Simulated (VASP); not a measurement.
# TiClO (Pmmn) in VASP: notebook

TiClO is run at these levels: PBEsol; tasks: single point.

Everything below comes from runs of VASP 6.6.1. Logs are shortened: lines on timing, memory, paths and dates and some standing lists are left out, and cuts for length are marked.

## Step 1: The cell of the first run

Symmetry: Pmmn, No. 59, orthorhombic system. Conventional cell: a = 3.287 Å, b = 3.686 Å, c = 7.810 Å, α = 90.00°, β = 90.00°, γ = 90.00°. Ti (site symmetry mm2) has 4 O at 1.90 to 2.20 Å and 2 Cl at 2.26 Å within 2.5 Å. Cl (site symmetry mm2) has 2 Ti at 2.26 Å and 5 O at 3.01 to 3.17 Å and 2 Cl at 3.29 Å within 3.3 Å. O (site symmetry mm2) has 4 Ti at 1.90 to 2.20 Å within 2.5 Å.

## Step 2: Single point, PBEsol

The input, INCAR:

```
SYSTEM = TiClO
  ALGO = Normal
  EDIFF = 1E-6
  ENCUT = 520
  GGA = PS
  ISIF = 2
  ISMEAR = 0
  LASPH = .True.
  LCHARG = .False.
  LREAL = .False.
  LWAVE = .False.
  NBANDS = 34
  NELM = 100
  PREC = Accurate
  SIGMA = 0.02
```

The input, KPOINTS:

```
k-points
0
Gamma
  8 7 4
  0 0 0
```

The input, POSCAR:

```
TiClO
1.0
    3.2873502326      0.0000000000      0.0000000000
    0.0000000000      3.6861116514      0.0000000000
    0.0000000000      0.0000000000      7.8098882745
Ti Cl O
2 2 2
Direct
    0.0000000000      0.5000000000      0.1220000000
    0.5000000000      0.0000000000      0.8780000000
    0.5000000000      0.5000000000      0.3200000000
    0.0000000000      0.0000000000      0.6800000000
    0.5000000000      0.5000000000      0.9350000000
    0.0000000000      0.0000000000      0.0650000000
```

Potentials or basis: VASP PAW PBE potentials, release 64 (Ti_sv, Cl, O).

Started as:

```sh
$ cat potpaw_PBE.64/Ti_sv/POTCAR potpaw_PBE.64/Cl/POTCAR potpaw_PBE.64/O/POTCAR > POTCAR
$ mpirun -np 1 vasp_std > vasp.out
```

OUTCAR:

```text
SYSTEM = TiClO
   EDIFF = 1E-6
   ENCUT = 520
   GGA = PS
   ISIF = 2
   ISMEAR = 0
   LASPH = .True.
   LREAL = .False.
   NELM = 100
   PREC = Accurate

 ion  position               nearest neighbor table
   1  0.000  0.500  0.122-   6 1.90   6 1.90   5 2.20   5 2.20   3 2.26   3 2.26
   2  0.500  0.000  0.878-   5 1.90   5 1.90   6 2.20   6 2.20   4 2.26   4 2.26
   3  0.500  0.500  0.320-   1 2.26   1 2.26
   4  0.000  0.000  0.680-   2 2.26   2 2.26
   5  0.500  0.500  0.935-   2 1.90   2 1.90   1 2.20   1 2.20
   6  0.000  0.000  0.065-   1 1.90   1 1.90   2 2.20   2 2.20

  LATTYP: Found a simple orthorhombic cell.
 ALAT       =     3.2873502326
 B/A-ratio  =     1.1213017752
 C/A-ratio  =     2.3757396450

  Lattice vectors:

 A1 = (   3.2873502326,   0.0000000000,   0.0000000000)
 A2 = (   0.0000000000,   3.6861116514,   0.0000000000)
 A3 = (   0.0000000000,   0.0000000000,   7.8098882745)

Analysis of symmetry for initial positions (statically):
=====================================================================
 Subroutine PRICEL returns:
 Original cell was already a primitive cell.

 Routine SETGRP: Setting up the symmetry group for a
 simple orthorhombic supercell.

 Subroutine GETGRP returns: Found  8 space group operations
 (whereof  4 operations were pure point group operations)
 out of a pool of  8 trial point group operations.

The static configuration has the point symmetry C_2v.
 The point group associated with its full space group is D_2h.

Analysis of symmetry for dynamics (positions and initial velocities):
=====================================================================
 Subroutine PRICEL returns:
 Original cell was already a primitive cell.

 Routine SETGRP: Setting up the symmetry group for a
 simple orthorhombic supercell.

 Subroutine GETGRP returns: Found  8 space group operations
 (whereof  4 operations were pure point group operations)
 out of a pool of  8 trial point group operations.

The dynamic configuration has the point symmetry C_2v.
 The point group associated with its full space group is D_2h.

 Subroutine INISYM returns: Found  8 space group operations
 (whereof  4 operations are pure point group operations),
 and found     1 'primitive' translations

----------------------------------------------------------------------------------------

                                     Primitive cell

  volume of cell :      94.6366

  direct lattice vectors                    reciprocal lattice vectors
     3.287350233  0.000000000  0.000000000     0.304196368  0.000000000  0.000000000
     0.000000000  3.686111651  0.000000000     0.000000000  0.271288581  0.000000000
     0.000000000  0.000000000  7.809888274     0.000000000  0.000000000  0.128042805

  length of vectors
     3.287350233  3.686111651  7.809888274     0.304196368  0.271288581  0.128042805

  position of ions in fractional coordinates (direct lattice)
     0.000000000  0.500000000  0.122000000
     0.500000000  0.000000000  0.878000000
     0.500000000  0.500000000  0.320000000
     0.000000000  0.000000000  0.680000000
     0.500000000  0.500000000  0.935000000
     0.000000000  0.000000000  0.065000000

  ion indices of the primitive-cell ions
   primitive index   ion index
                 1           1
                 2           2
                 3           3
                 4           4
                 5           5
                 6           6

----------------------------------------------------------------------------------------

 KPOINTS: k-points

Automatic generation of k-mesh.
 Grid dimensions read from file:
 generate k-points for:    8    7    4

 Generating k-lattice:

  Cartesian coordinates                     Fractional coordinates (reciprocal lattice)
     0.038024546  0.000000000  0.000000000     0.125000000  0.000000000  0.000000000
     0.000000000  0.038755512  0.000000000     0.000000000  0.142857143  0.000000000
     0.000000000  0.000000000  0.032010701     0.000000000  0.000000000  0.250000000

  Length of vectors
     0.038024546  0.038755512  0.032010701

  Shift w.r.t. Gamma in fractional coordinates (k-lattice)
     0.000000000  0.000000000  0.000000000

 Subroutine IBZKPT returns following result:
 ===========================================

 Found     60 irreducible k-points:

 Following reciprocal coordinates:
            Coordinates               Weight
  0.000000  0.000000  0.000000      1.000000
  0.125000  0.000000  0.000000      2.000000
  0.250000  0.000000  0.000000      2.000000
  0.375000  0.000000  0.000000      2.000000
  0.500000  0.000000  0.000000      1.000000
  0.000000  0.142857  0.000000      2.000000
[... 16 lines left out ...]
  0.250000  0.000000  0.250000      4.000000
  0.375000  0.000000  0.250000      4.000000
 [... further k-points ...]
   k-points           NKPTS =     60   k-points in BZ     NKDIM =     60   number of bands    NBANDS=     34
   number of dos      NEDOS =    301   number of ions     NIONS =      6
   total plane-waves  NPLWV =  40320
   dimension x,y,z NGX =    24 NGY =   28 NGZ =   60
   dimension x,y,z NGXF=    48 NGYF=   56 NGZF=  120
   ions per type =               2   2   2
   NGX,Y,Z   is equivalent  to a cutoff of  12.14, 12.63, 12.77 a.u.
   NGXF,Y,Z  is equivalent  to a cutoff of  24.27, 25.26, 25.54 a.u.
 SYSTEM =  TiClO
   PREC   = accura    normal or accurate (medium, high low for compatibility)
   ISTART =      0    job   : 0-new  1-cont  2-samecut
   ICHARG =      2    charge: 1-file 2-atom 10-const
   ISPIN  =      1    spin polarized calculation?
   LNONCOLLINEAR =      F non collinear calculations
   LSORBIT =      F    spin-orbit coupling
   LASPH  =      T    aspherical Exc in radial PAW
   ENCUT  =  520.0 eV  38.22 Ry    6.18 a.u.   6.11  6.85 14.52*2*pi/ulx,y,z
   NELM   =    100;   NELMIN=  2; NELMDL= -5     # of ELM steps
   EDIFF  = 0.1E-05   stopping-criterion for ELM
   LREAL  =      F    real-space projection
   EDIFFG = 0.1E-04   stopping-criterion for IOM
   NSW    =      0    number of steps for IOM
   IBRION =     -1    ionic relax: 0-MD 1-quasi-New 2-CG
   NFREE  =      0    steps in history (QN), initial steepest desc. (CG)
   ISIF   =      2    stress and relaxation
   ISYM   =      2    0-nonsym 1-usesym 2-fastsym
   POTIM  = 0.5000    time-step for ionic-motion
   TEBEG  =    0.0;   TEEND  =   0.0 temperature during run
   PSTRESS=    0.0 pullay stress
   NELECT =      50.0000    total number of electrons
   NUPDOWN=      -1.0000    fix difference up-down
   EMIN   =  10.00;   EMAX   =-10.00  energy-range for DOS
   EFERMI =   0.00;   METHOD = LEGACY
   ISMEAR =     0;   SIGMA  =   0.02  broadening in eV -4-tet -1-fermi 0-gaus
   EFERMI_NEDOS =   21; number of points for ismear=-14 and -15
   IALGO  =     38    algorithm
   IMIX   =      4    mixing-type and parameters
     AMIX     =   0.40;   BMIX     =  1.00
     AMIX_MAG =   1.60;   BMIX_MAG =  1.00
  volume/ion in A,a.u.               =      15.77       106.44
  Fermi-wavevector in a.u.,A,eV,Ry     =   1.323463  2.500982 23.831336  1.751554
  Thomas-Fermi vector in A             =   2.453069
   LORBIT       =      0    0 simple, 1 ext, 2 COOP (PROOUT), +10 PAW based schemes
   GGA     = PS    functional components
   LHFCALC =     F    Hartree Fock is set to
   AEXX    =    0.0000 exact exchange contribution
   IVDW    =     0    specifies the selected vdW correction
   LEPSILON=     F    determine dielectric tensor
   LRPA    =     F    only Hartree local field effects (RPA)
 non-spin polarized calculation
 Gauss-broadening in eV      SIGMA  =   0.02
  energy-cutoff  :      520.00
  volume of cell :       94.64
 maximum number of plane-waves:      2580
   NGX = 13   NGY = 13   NGZ = 29

 number of electron      50.0000003 magnetization

 Free energy of the ion-electron system (eV)
  ---------------------------------------------------
  ext. energy  EPLUGINS =         0.00000000
  ---------------------------------------------------
  free energy    TOTEN  =       -44.55705558 eV

  energy without entropy =      -44.55519008  energy(sigma->0) =      -44.55612283

 E-fermi :   6.4122     XC(G=0): -10.1459

 val. band max:        6.3966484591   @ k =   0.2500   0.1429   0.0000
 cond. band min:       6.4197407273   @ k =   0.1250   0.0000   0.0000
 fundamental gap:      0.0230922682
 Fermi energy:         6.4121762037

 k-point     1 :       0.0000    0.0000    0.0000
  band No.  band energies     occupation
      1     -51.7869      2.00000
      2     -51.7413      2.00000
      3     -28.4356      2.00000
      4     -28.2999      2.00000
      5     -28.2391      2.00000
      6     -28.0968      2.00000
[... 26 lines left out ...]
     33       8.8741      0.00000
     34       8.9194      0.00000

 k-point     2 :       0.1250    0.0000    0.0000
  band No.  band energies     occupation
      1     -51.7835      2.00000
      2     -51.7413      2.00000
      3     -28.4288      2.00000
      4     -28.3033      2.00000
      5     -28.2321      2.00000
      6     -28.1361      2.00000
[... 26 lines left out ...]
     33       9.0749      0.00000
     34       9.2136      0.00000

 k-point     3 :       0.2500    0.0000    0.0000
  band No.  band energies     occupation
      1     -51.7745      2.00000
      2     -51.7421      2.00000
      3     -28.4099      2.00000
      4     -28.3139      2.00000
      5     -28.2256      2.00000
      6     -28.2029      2.00000
[... 26 lines left out ...]
     33       9.3035      0.00000
     34       9.3969      0.00000
[... 704 lines left out ...]
 k-point    23 :       0.2500    0.0000    0.2500
  band No.  band energies     occupation
      1     -51.7745      2.00000
      2     -51.7422      2.00000
      3     -28.4099      2.00000
      4     -28.3139      2.00000
      5     -28.2256      2.00000
      6     -28.2029      2.00000
[... 26 lines left out ...]
     33       9.2692      0.00000
     34       9.3656      0.00000

 k-point    24 :       0.3750    0.0000    0.2500
  band No.  band energies     occupation
      1     -51.7630      2.00000
      2     -51.7455      2.00000
      3     -28.3838      2.00000
      4     -28.3317      2.00000
      5     -28.2580      2.00000
      6     -28.2500      2.00000
[... 26 lines left out ...]
     33       9.1903      0.00000
     34       9.4450      0.00000

 [... further k-points ...]

------------------------ aborting loop because EDIFF is reached ----------------------------------------

  FORCE on cell =-STRESS in cart. coord.  units (eV):
  Direction    XX          YY          ZZ          XY          YZ          ZX
  --------------------------------------------------------------------------------------
  -------------------------------------------------------------------------------------
  Total        2.5508952      6.1029817      7.2134003      0.0000000      0.0000000      0.0000000
  in kB       43.1860936    103.3221347    122.1212753      0.0000000      0.0000000      0.0000000
  external PRESSURE =      89.5431679 kB  Pullay stress =       0.0000000 kB

 VOLUME and BASIS-vectors are now :
 -----------------------------------------------------------------------------
  energy-cutoff  :      520.00
  volume of cell :       94.64
      direct lattice vectors                 reciprocal lattice vectors
     3.287350233  0.000000000  0.000000000     0.304196368  0.000000000  0.000000000
     0.000000000  3.686111651  0.000000000     0.000000000  0.271288581  0.000000000
     0.000000000  0.000000000  7.809888274     0.000000000  0.000000000  0.128042805

 POSITION                                       TOTAL-FORCE (eV/Angst)
 -----------------------------------------------------------------------------------
      0.00000      1.84306      0.95281         0.000000      0.000000     -1.865748
      1.64368      0.00000      6.85708         0.000000      0.000000      1.865748
      1.64368      1.84306      2.49916         0.000000      0.000000      2.171240
      0.00000      0.00000      5.31072         0.000000      0.000000     -2.171240
      1.64368      1.84306      7.30225         0.000000      0.000000      0.303150
      0.00000      0.00000      0.50764         0.000000      0.000000     -0.303150
 -----------------------------------------------------------------------------------
    total drift:                                0.000000      0.000000      0.000000

  FREE ENERGIE OF THE ION-ELECTRON SYSTEM (eV)
  ---------------------------------------------------
  free  energy   TOTEN  =       -44.5570555826 eV

  energy  without entropy=      -44.5551900781  energy(sigma->0) =      -44.55612283
```

Run time: 4.2 min. Hardware: 1 thread of Intel Xeon 8259CL, shared host; peak memory 0.3 GiB.

What came out:

| Item | Value |
| --- | --- |
| Free energy | -44.5571 eV |
| Pressure | 9.0 GPa |
| Largest force | 2.171 eV/Å |
| Band gap on the k mesh | zero (bands 25 and 26 overlap by 0.79 eV) |

Forces in eV/Å, atoms in the order of the input:
```
Ti   0.000  0.000 -1.866
Ti   0.000  0.000  1.866
Cl   0.000  0.000  2.171
Cl   0.000  0.000 -2.171
O    0.000  0.000  0.303
O    0.000  0.000 -0.303
```

Levels at points of the mesh, in eV from the Fermi level:
| k point | band 21 | band 22 | band 23 | band 24 | band 25 | band 26 | band 27 | band 28 | band 29 | band 30 |
| --- | --- | --- | --- | --- | --- | --- | --- | --- | --- | --- |
| (0.00, 0.00, 0.00) | -4.84 | -4.56 | -4.47 | -4.10 | -0.69 | -0.46 | -0.19 | 0.52 | 1.45 | 1.63 |
| (0.50, 0.00, 0.00) | -4.85 | -4.85 | -4.55 | -4.55 | 0.08 | 0.08 | 0.75 | 0.75 | 0.85 | 0.85 |
| (0.00, 0.00, 0.50) | -5.06 | -4.75 | -4.58 | -4.15 | -0.67 | -0.46 | -0.21 | 0.52 | 1.38 | 1.69 |
| (0.50, 0.00, 0.50) | -4.93 | -4.93 | -4.54 | -4.54 | 0.09 | 0.09 | 0.76 | 0.76 | 0.83 | 0.83 |

Caveat: the stress differs along the axes, from 4 to 12 GPa; the PAW data sets were made with another functional, which shifts forces and pressure a little; semilocal functionals often make such compounds metallic where correlation or magnetic order opens a gap, which also shifts bond lengths.

## Step 3: Single point, PBEsol

This run uses another cell than the first one, of 17.83 Å³/atom.

Changes to INCAR since step 2:

```diff
@@ -2,3 +2,3 @@
   ALGO = Normal
-  EDIFF = 1E-6
+  EDIFF = 1E-7
   ENCUT = 520
@@ -12,3 +12,3 @@
   NBANDS = 34
-  NELM = 100
+  NELM = 80
   PREC = Accurate
```

KPOINTS is that of step 2.

Changes to POSCAR since step 2:

```diff
@@ -2,5 +2,5 @@
 1.0
-    3.2873502326      0.0000000000      0.0000000000
-    0.0000000000      3.6861116514      0.0000000000
-    0.0000000000      0.0000000000      7.8098882745
+    3.4244787849      0.0000000000      0.0000000000
+    0.0000000000      3.8398741405      0.0000000000
+    0.0000000000      0.0000000000      8.1356700127
 Ti Cl O
```

Potentials or basis: VASP PAW PBE potentials, release 64 (Ti_sv, Cl, O).

Started as:

```sh
$ cat potpaw_PBE.64/Ti_sv/POTCAR potpaw_PBE.64/Cl/POTCAR potpaw_PBE.64/O/POTCAR > POTCAR
$ mpirun -np 1 vasp_std > vasp.out
```

It took 7.6 min on 1 thread of Intel Xeon 8259CL, shared host; peak memory 0.34 GiB.

It converged, with:

```yaml
Free_energy: -44.6409 eV
Pressure: -5.5 GPa
Largest_force: 1.812 eV/Å
Band_gap_on_the_k_mesh: zero (bands 25 and 26 overlap by 0.68 eV)
```

Forces in eV/Å, atoms in the order of the input:
```
Ti   0.000  0.000 -1.812
Ti   0.000  0.000  1.812
Cl   0.000  0.000  0.594
Cl   0.000  0.000 -0.594
O    0.000  0.000  0.352
O    0.000  0.000 -0.352
```

Stress tensor (GPa, compression positive):
```
-8.01  0.00  0.00
 0.00 -7.20  0.00
 0.00  0.00 -1.31
```

Levels at points of the mesh, in eV from the Fermi level:
```
           k point  band 22  band 23  band 24  band 25  band 26  band 27  band 28  band 29
(0.00, 0.00, 0.00)    -4.31    -4.12    -3.73    -0.56    -0.39    -0.14     0.41     1.15
(0.50, 0.00, 0.00)    -4.36    -4.18    -4.18     0.03     0.03     0.59     0.59     0.70
(0.00, 0.00, 0.50)    -4.36    -4.32    -3.76    -0.53    -0.39    -0.16     0.41     1.11
(0.50, 0.00, 0.50)    -4.41    -4.18    -4.18     0.04     0.04     0.59     0.59     0.69
```

Caveat: the stress differs along the axes, from -8 to -1 GPa; the PAW data sets were made with another functional, which shifts forces and pressure a little; this functional lacks dispersion, which binds layers or chains, so the pressure and a relaxed spacing across them are unreliable; semilocal functionals often make such compounds metallic where correlation or magnetic order opens a gap, which also shifts bond lengths.

(Part 1 of 2 ends here.)

The gap in the log of VASP goes by the Fermi energy; the results here count the filled bands.